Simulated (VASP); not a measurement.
# LiCd (Fd-3m) in VASP: notebook

The runs below take LiCd through single point, with PBEsol.

Everything below comes from runs of VASP 6.6.1. Logs are shortened: lines on timing, memory, paths and dates and some standing lists are left out, and cuts for length are marked.

## (1) The cell of the first run

It takes space group Fd-3m (No. 227, cubic). The conventional cell has a = 6.620 Å, b = 6.620 Å, c = 6.620 Å, α = 90.00°, β = 90.00°, γ = 90.00°. Li (site symmetry -43m) has 4 Li at 2.87 Å and 10 Cd at 2.87 to 3.31 Å within 3.8 Å. Cd (site symmetry -43m) has 10 Li at 2.87 to 3.31 Å and 4 Cd at 2.87 Å within 3.8 Å.

## (2) Single point, PBEsol

Input file INCAR:

```
SYSTEM = LiCd
ALGO     = Normal         ! electronic algorithm
EDIFF    = 1E-6           ! SCF threshold, eV
ENCUT    = 520            ! plane-wave cutoff, eV
GGA      = PS             ! functional
ISIF     = 2              ! what is computed and relaxed
ISMEAR   = -1             ! smearing method
LASPH    = .True.         ! aspherical terms in the spheres
LCHARG   = .True.         ! write CHGCAR
LELF     = .True.         ! ELF
LREAL    = .False.        ! projectors in reciprocal space
LVHAR    = .True.       
LWAVE    = .False.        ! write WAVECAR
NBANDS   = 23             ! bands
NELM     = 80             ! most SCF steps
PREC     = Accurate       ! precision mode
SIGMA    = 0.1            ! smearing width, eV
```

Input file KPOINTS:

```
k-points
0
Gamma
  6 6 6
  0 0 0
```

Input file POSCAR:

```
LiCd
1.0
    0.0000000000      3.3100540912      3.3100540912
    3.3100540912      0.0000000000      3.3100540912
    3.3100540912      3.3100540912      0.0000000000
Li Cd
2 2
Direct
    0.2500000000      0.2500000000      0.2500000000
    0.0000000000      0.0000000000      0.0000000000
    0.7500000000      0.7500000000      0.7500000000
    0.5000000000      0.5000000000      0.5000000000
```

Potentials or basis: VASP PAW PBE potentials, release 64 (Li_sv, Cd).

Started as:

```
$ cat potpaw_PBE.64/Li_sv/POTCAR potpaw_PBE.64/Cd/POTCAR > POTCAR
$ mpirun -np 1 vasp_std > vasp.out
```

OUTCAR:

```text
SYSTEM = LiCd
   EDIFF = 1E-6
   ENCUT = 520
   GGA = PS
   ISIF = 2
   ISMEAR = -1
   LASPH = .True.
   LREAL = .False.
   NELM = 80
   PREC = Accurate

 ion  position               nearest neighbor table
   1  0.250  0.250  0.250-   4 2.87   4 2.87   4 2.87   4 2.87
   2  0.000  0.000  0.000-   3 2.87   3 2.87   3 2.87   3 2.87
   3  0.750  0.750  0.750-   4 2.87   4 2.87   4 2.87   2 2.87   4 2.87   2 2.87   2 2.87   2 2.87

   4  0.500  0.500  0.500-   1 2.87   1 2.87   1 2.87   1 2.87   3 2.87   3 2.87   3 2.87   3 2.87

  LATTYP: Found a face centered cubic cell.
 ALAT       =     6.6201081824

  Lattice vectors:

 A1 = (   0.0000000000,   3.3100540912,   3.3100540912)
 A2 = (   3.3100540912,   0.0000000000,   3.3100540912)
 A3 = (   3.3100540912,   3.3100540912,   0.0000000000)

Analysis of symmetry for initial positions (statically):
=====================================================================
 Subroutine PRICEL returns:
 Original cell was already a primitive cell.

 Routine SETGRP: Setting up the symmetry group for a
 face centered cubic supercell.

 Subroutine GETGRP returns: Found 48 space group operations
 (whereof 24 operations were pure point group operations)
 out of a pool of 48 trial point group operations.

The static configuration has the point symmetry T_d .
 The point group associated with its full space group is O_h .

Analysis of symmetry for dynamics (positions and initial velocities):
=====================================================================
 Subroutine PRICEL returns:
 Original cell was already a primitive cell.

 Routine SETGRP: Setting up the symmetry group for a
 face centered cubic supercell.

 Subroutine GETGRP returns: Found 48 space group operations
 (whereof 24 operations were pure point group operations)
 out of a pool of 48 trial point group operations.

The dynamic configuration has the point symmetry T_d .
 The point group associated with its full space group is O_h .

 Subroutine INISYM returns: Found 48 space group operations
 (whereof 24 operations are pure point group operations),
 and found     1 'primitive' translations

----------------------------------------------------------------------------------------

                                     Primitive cell

  volume of cell :      72.5329

  direct lattice vectors                    reciprocal lattice vectors
     0.000000000  3.310054091  3.310054091    -0.151054933  0.151054933  0.151054933
     3.310054091  0.000000000  3.310054091     0.151054933 -0.151054933  0.151054933
     3.310054091  3.310054091  0.000000000     0.151054933  0.151054933 -0.151054933

  length of vectors
     4.681123388  4.681123388  4.681123388     0.261634819  0.261634819  0.261634819

  position of ions in fractional coordinates (direct lattice)
     0.250000000  0.250000000  0.250000000
     0.000000000  0.000000000  0.000000000
     0.750000000  0.750000000  0.750000000
     0.500000000  0.500000000  0.500000000

  ion indices of the primitive-cell ions
   primitive index   ion index
                 1           1
                 2           2
                 3           3
                 4           4

----------------------------------------------------------------------------------------

 KPOINTS: k-points

Automatic generation of k-mesh.
 Grid dimensions read from file:
 generate k-points for:    6    6    6

 Generating k-lattice:

  Cartesian coordinates                     Fractional coordinates (reciprocal lattice)
    -0.025175822  0.025175822  0.025175822     0.166666667  0.000000000  0.000000000
     0.025175822 -0.025175822  0.025175822     0.000000000  0.166666667  0.000000000
     0.025175822  0.025175822 -0.025175822     0.000000000  0.000000000  0.166666667

  Length of vectors
     0.043605803  0.043605803  0.043605803

  Shift w.r.t. Gamma in fractional coordinates (k-lattice)
     0.000000000  0.000000000  0.000000000

 Subroutine IBZKPT returns following result:
 ===========================================

 Found     16 irreducible k-points:

 Following reciprocal coordinates:
            Coordinates               Weight
  0.000000  0.000000  0.000000      1.000000
  0.166667  0.000000  0.000000      8.000000
  0.333333  0.000000  0.000000      8.000000
  0.500000  0.000000  0.000000      4.000000
  0.166667  0.166667  0.000000      6.000000
  0.333333  0.166667  0.000000     24.000000
[... 8 lines left out ...]
 -0.333333  0.333333  0.166667     24.000000
 -0.333333  0.500000  0.166667     12.000000
   k-points           NKPTS =     16   k-points in BZ     NKDIM =     16   number of bands    NBANDS=     23
   number of dos      NEDOS =    301   number of ions     NIONS =      4
   total plane-waves  NPLWV =  46656
   dimension x,y,z NGX =    36 NGY =   36 NGZ =   36
   dimension x,y,z NGXF=    72 NGYF=   72 NGZF=   72
   ions per type =               2   2
   NGX,Y,Z   is equivalent  to a cutoff of  12.79, 12.79, 12.79 a.u.
   NGXF,Y,Z  is equivalent  to a cutoff of  25.57, 25.57, 25.57 a.u.
 SYSTEM =  LiCd
   PREC   = accura    normal or accurate (medium, high low for compatibility)
   ISTART =      0    job   : 0-new  1-cont  2-samecut
   ICHARG =      2    charge: 1-file 2-atom 10-const
   ISPIN  =      1    spin polarized calculation?
   LNONCOLLINEAR =      F non collinear calculations
   LSORBIT =      F    spin-orbit coupling
   LASPH  =      T    aspherical Exc in radial PAW
   ENCUT  =  520.0 eV  38.22 Ry    6.18 a.u.   8.70  8.70  8.70*2*pi/ulx,y,z
   NELM   =     80;   NELMIN=  2; NELMDL= -5     # of ELM steps
   EDIFF  = 0.1E-05   stopping-criterion for ELM
   LREAL  =      F    real-space projection
   EDIFFG = 0.1E-04   stopping-criterion for IOM
   NSW    =      0    number of steps for IOM
   IBRION =     -1    ionic relax: 0-MD 1-quasi-New 2-CG
   NFREE  =      0    steps in history (QN), initial steepest desc. (CG)
   ISIF   =      2    stress and relaxation
   ISYM   =      2    0-nonsym 1-usesym 2-fastsym
   POTIM  = 0.5000    time-step for ionic-motion
   TEBEG  =    0.0;   TEEND  =   0.0 temperature during run
   PSTRESS=    0.0 pullay stress
   NELECT =      30.0000    total number of electrons
   NUPDOWN=      -1.0000    fix difference up-down
   EMIN   =  10.00;   EMAX   =-10.00  energy-range for DOS
   EFERMI =   0.00;   METHOD = LEGACY
   ISMEAR =    -1;   SIGMA  =   0.10  broadening in eV -4-tet -1-fermi 0-gaus
   EFERMI_NEDOS =   21; number of points for ismear=-14 and -15
   IALGO  =     38    algorithm
   IMIX   =      4    mixing-type and parameters
     AMIX     =   0.40;   BMIX     =  1.00
     AMIX_MAG =   1.60;   BMIX_MAG =  1.00
  volume/ion in A,a.u.               =      18.13       122.37
  Fermi-wavevector in a.u.,A,eV,Ry     =   1.219748  2.304990 20.242551  1.487785
  Thomas-Fermi vector in A             =   2.354989
   LORBIT       =      0    0 simple, 1 ext, 2 COOP (PROOUT), +10 PAW based schemes
   GGA     = PS    functional components
   LHFCALC =     F    Hartree Fock is set to
   AEXX    =    0.0000 exact exchange contribution
   IVDW    =     0    specifies the selected vdW correction
   LEPSILON=     F    determine dielectric tensor
   LRPA    =     F    only Hartree local field effects (RPA)
 non-spin polarized calculation
  energy-cutoff  :      520.00
  volume of cell :       72.53
 maximum number of plane-waves:      1980
   NGX = 17   NGY = 17   NGZ = 17

 number of electron      30.0000025 magnetization

 Free energy of the ion-electron system (eV)
  ---------------------------------------------------
  ext. energy  EPLUGINS =         0.00000000
  ---------------------------------------------------
  free energy    TOTEN  =        -7.41498883 eV

  energy without entropy =       -7.36206190  energy(sigma->0) =       -7.38852537

 E-fermi :   2.0712     XC(G=0):  -9.8273

 val. band max:        2.0539187127   @ k =   0.5000   0.1667   0.0000
 cond. band min:       2.0778901226   @ k =  -0.1667   0.1667   0.0000
 fundamental gap:      0.0239714099
 Fermi energy:         2.0712468650

 k-point     1 :       0.0000    0.0000    0.0000
  band No.  band energies     occupation
      1     -43.5713      2.00000
      2     -43.5447      2.00000
      3      -6.9455      2.00000
      4      -6.9455      2.00000
      5      -6.9455      2.00000
      6      -6.9066      2.00000
[... 15 lines left out ...]
     22       7.3569      0.00000
     23       7.3569      0.00000

 k-point     2 :       0.1667    0.0000    0.0000
  band No.  band energies     occupation
      1     -43.5701      2.00000
      2     -43.5460      2.00000
      3      -7.0054      2.00000
      4      -7.0054      2.00000
      5      -6.9348      2.00000
      6      -6.8217      2.00000
[... 15 lines left out ...]
     22       7.4044      0.00000
     23       8.8591      0.00000

 k-point     3 :       0.3333    0.0000    0.0000
  band No.  band energies     occupation
      1     -43.5669      2.00000
      2     -43.5492      2.00000
      3      -7.0157      2.00000
      4      -7.0157      2.00000
      5      -6.9220      2.00000
      6      -6.7877      2.00000
[... 15 lines left out ...]
     22       9.0776      0.00000
     23      10.4953      0.00000

 k-point     4 :       0.5000    0.0000    0.0000
  band No.  band energies     occupation
      1     -43.5647      2.00000
      2     -43.5514      2.00000
      3      -6.9979      2.00000
      4      -6.9979      2.00000
      5      -6.9198      2.00000
      6      -6.8077      2.00000
[... 15 lines left out ...]
     22      11.2372      0.00000
     23      11.8838      0.00000

 k-point     5 :       0.1667    0.1667    0.0000
  band No.  band energies     occupation
      1     -43.5697      2.00000
      2     -43.5465      2.00000
      3      -7.0473      2.00000
      4      -6.9594      2.00000
      5      -6.9594      2.00000
      6      -6.8440      2.00000
[... 15 lines left out ...]
     22       8.3764      0.00000
     23       8.6663      0.00000

 k-point     6 :       0.3333    0.1667    0.0000
  band No.  band energies     occupation
      1     -43.5669      2.00000
      2     -43.5492      2.00000
      3      -7.0738      2.00000
      4      -6.9811      2.00000
      5      -6.9463      2.00000
      6      -6.7781      2.00000
[... 15 lines left out ...]
     22      10.1352      0.00000
     23      10.6728      0.00000

 k-point     7 :       0.5000    0.1667    0.0000
  band No.  band energies     occupation
      1     -43.5638      2.00000
      2     -43.5522      2.00000
      3      -7.0772      2.00000
      4      -7.0095      2.00000
      5      -6.9011      2.00000
      6      -6.7309      2.00000
[... 145 lines left out ...]
     22      10.0777      0.00000
     23      11.1169      0.00000

 k-point    13 :       0.5000    0.5000    0.0000
  band No.  band energies     occupation
      1     -43.5581      2.00000
      2     -43.5581      2.00000
      3      -7.0057      2.00000
      4      -7.0057      2.00000
      5      -6.9273      2.00000
      6      -6.9273      2.00000
[... 15 lines left out ...]
     22      11.4829      0.00000
     23      13.2303      0.00000

 k-point    14 :       0.5000    0.3333    0.1667
  band No.  band energies     occupation
      1     -43.5638      2.00000
      2     -43.5523      2.00000
      3      -7.0822      2.00000
      4      -7.0526      2.00000
      5      -6.8689      2.00000
      6      -6.7135      2.00000
[... 15 lines left out ...]
     22      10.0591      0.00000
     23      11.7821      0.00000

 k-point    15 :      -0.3333    0.3333    0.1667
  band No.  band energies     occupation
      1     -43.5613      2.00000
      2     -43.5547      2.00000
      3      -7.0990      2.00000
      4      -7.0703      2.00000
      5      -6.8251      2.00000
      6      -6.6641      2.00000
[... 15 lines left out ...]
     22      10.2720      0.00000
     23      12.3619      0.00000

 k-point    16 :      -0.3333    0.5000    0.1667
  band No.  band energies     occupation
      1     -43.5580      2.00000
      2     -43.5580      2.00000
      3      -7.0839      2.00000
      4      -7.0839      2.00000
      5      -6.7817      2.00000
      6      -6.7817      2.00000
[... 15 lines left out ...]
     22      11.7281      0.00000
     23      12.7754      0.00000

------------------------ aborting loop because EDIFF is reached ----------------------------------------

  FORCE on cell =-STRESS in cart. coord.  units (eV):
  Direction    XX          YY          ZZ          XY          YZ          ZX
  --------------------------------------------------------------------------------------
  -------------------------------------------------------------------------------------
  Total       -0.0522763     -0.0522763     -0.0522763     -0.0000000      0.0000000      0.0000000
  in kB       -1.1547298     -1.1547298     -1.1547298     -0.0000000      0.0000000      0.0000000
  external PRESSURE =      -1.1547298 kB  Pullay stress =       0.0000000 kB

 VOLUME and BASIS-vectors are now :
 -----------------------------------------------------------------------------
  energy-cutoff  :      520.00
  volume of cell :       72.53
      direct lattice vectors                 reciprocal lattice vectors
     0.000000000  3.310054091  3.310054091    -0.151054933  0.151054933  0.151054933
     3.310054091  0.000000000  3.310054091     0.151054933 -0.151054933  0.151054933
     3.310054091  3.310054091  0.000000000     0.151054933  0.151054933 -0.151054933

 POSITION                                       TOTAL-FORCE (eV/Angst)
 -----------------------------------------------------------------------------------
      1.65503      1.65503      1.65503         0.000000      0.000000      0.000000
      0.00000      0.00000      0.00000        -0.000000     -0.000000     -0.000000
      4.96508      4.96508      4.96508         0.000000      0.000000      0.000000
      3.31005      3.31005      3.31005        -0.000000     -0.000000     -0.000000
 -----------------------------------------------------------------------------------
    total drift:                                0.000000      0.000000      0.000000

  FREE ENERGIE OF THE ION-ELECTRON SYSTEM (eV)
  ---------------------------------------------------
  free  energy   TOTEN  =        -7.4149888341 eV

  energy  without entropy=       -7.3620619008  energy(sigma->0) =       -7.38852537
```

It took 17 s on 1 thread of Intel Xeon Platinum 8488C (Sapphire Rapids), shared host; peak memory 0.2 GiB.

Results:

```
Free energy            : -7.4150 eV
Band gap on the k mesh : zero (bands 15 and 16 overlap by 4.72 eV)
```

Levels at points of the mesh, in eV from the Fermi level:
```tsv
k point	band 12	band 13	band 14	band 15	band 16	band 17	band 18	band 19
(0.00, 0.00, 0.00)	-8.09	-7.20	3.38	3.38	3.38	3.43	3.43	3.43
(0.50, 0.00, 0.00)	-8.10	-5.15	-3.58	1.69	1.69	2.98	2.98	3.43
(0.50, 0.50, 0.00)	-8.05	-3.81	-3.81	-0.92	-0.92	2.50	2.50	9.38
```

Caveat: the cutoff is under 1.25 times the usual one of these potentials, so pressure, stress and relaxed cells hold a basis-set (Pulay) error; the PAW data sets were made with another functional, which shifts forces and pressure a little.

(Part 1 of 2 ends here.)
